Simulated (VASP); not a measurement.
Al8BN8 (a cell with a defect): single point with PBE

Al8BN8 (a cell with a defect):

```xyz
17
Lattice="0.0000 4.4032 -4.4032 4.4032 4.4032 0.0000 4.4032 0.0000 -4.4032" Properties=species:S:1:pos:R:3 pbc="T T T"
Al    2.1961    0.0055   -2.2071
Al    4.3638    2.2409   -2.1622
Al    2.1961    2.1961   -4.3977
Al    4.4087    4.4087   -4.3977
Al    4.3638   -0.0394   -4.4425
Al    6.6441    2.2409   -4.4425
Al    4.4087    2.1961   -6.6102
Al    6.6441    4.3638   -6.5654
N     1.1008    1.1008   -1.1527
N     3.3024    3.3024   -1.1008
N     1.1008    3.2504   -3.3024
N     3.3543    5.5040   -3.3024
N     3.2504    1.1008   -3.3024
N     5.5040    3.3543   -3.3024
N     3.3024    3.3024   -5.5040
N     5.5040    5.5040   -5.4520
B     5.5040    5.5040   -7.7056
```

The cell isn't the ideal one: B interstitial, charge +0, atoms relaxed at the host's cell.

```json
{
  "Program": "VASP 6.6.1",
  "Task": "single point",
  "Functional": "PBE",
  "Potentials or basis": "VASP PAW PBE potentials, release 64 (Al, N, B)",
  "Cutoff": "520 eV",
  "k mesh": "4 × 4 × 4",
  "Occupations": "gaussian, width 0.01 eV",
  "Spin": "collinear spin, typed start",
  "Starting moments": "[0.0, 0.091, 0.0, 0.0, 0.091, 0.091, 0.0, 0.091, 0.091, 0.0, 0.091, 0.091, 0.091, 0.091, 0.0, 0.091, 0.091] μB",
  "Dipole correction": "no",
  "Further INCAR settings": "LREAL = Auto; ALGO = Fast; EDIFF = 1e-06; NBANDS = 52"
}
```

```
Pressure                                              : 13.9 GPa
Largest force                                         : 0.008 eV/Å
Band gap on the k mesh                                : none (metal or under the smearing width)
Net moment                                            : 0.59 μB per cell
Site moments                                          : Al +0.00, +0.01; N +0.01, +0.00; B +0.21 μB
Valence electrons inside the program's atomic spheres : Al 0.82, 0.83; N 3.82, 3.93, 3.83; B 1.95
```

Forces in eV/Å, atoms in the order of the input:
```
Al  -0.004  0.004 -0.004
Al   0.004 -0.004 -0.004
Al  -0.004 -0.004  0.004
Al   0.004  0.004  0.004
Al   0.004  0.004  0.004
Al  -0.004 -0.004  0.004
Al   0.004 -0.004 -0.004
Al  -0.004  0.004 -0.004
N    0.000  0.000 -0.005
N    0.000  0.000  0.000
N    0.000 -0.005  0.000
N    0.005  0.000  0.000
N   -0.005  0.000  0.000
N    0.000  0.005  0.000
N    0.000  0.000  0.000
N    0.000  0.000  0.005
B    0.000  0.000  0.000
```

Levels at points of the mesh, in eV from the Fermi level:
Spin up:
| k point | band 31 | band 32 | band 33 | band 34 | band 35 | band 36 | band 37 | band 38 |
| --- | --- | --- | --- | --- | --- | --- | --- | --- |
| (0.00, 0.00, 0.00) | -4.07 | -4.07 | -4.05 | -0.79 | -0.79 | -0.21 | 0.08 | 0.08 |
| (0.50, 0.00, 0.00) | -4.19 | -4.19 | -2.11 | -1.07 | 1.08 | 1.08 | 1.61 | 1.61 |
| (0.50, 0.50, 0.00) | -4.53 | -4.46 | -1.51 | 0.50 | 0.50 | 0.51 | 1.80 | 1.88 |
Spin down:
```tsv
k point	band 30	band 31	band 32	band 33	band 34	band 35	band 36	band 37
(0.00, 0.00, 0.00)	-4.05	-4.05	-4.05	-3.72	-0.78	-0.78	-0.20	0.38
(0.50, 0.00, 0.00)	-4.40	-4.17	-4.17	-1.88	-0.69	1.36	1.36	1.65
(0.50, 0.50, 0.00)	-4.53	-4.50	-4.45	-1.30	0.77	0.81	0.81	1.81
```

Wall time 2.4 min on 1 thread of Intel(R) Xeon(R) 6975P-C (Granite Rapids), on a shared host, peak memory 0.43 GiB.
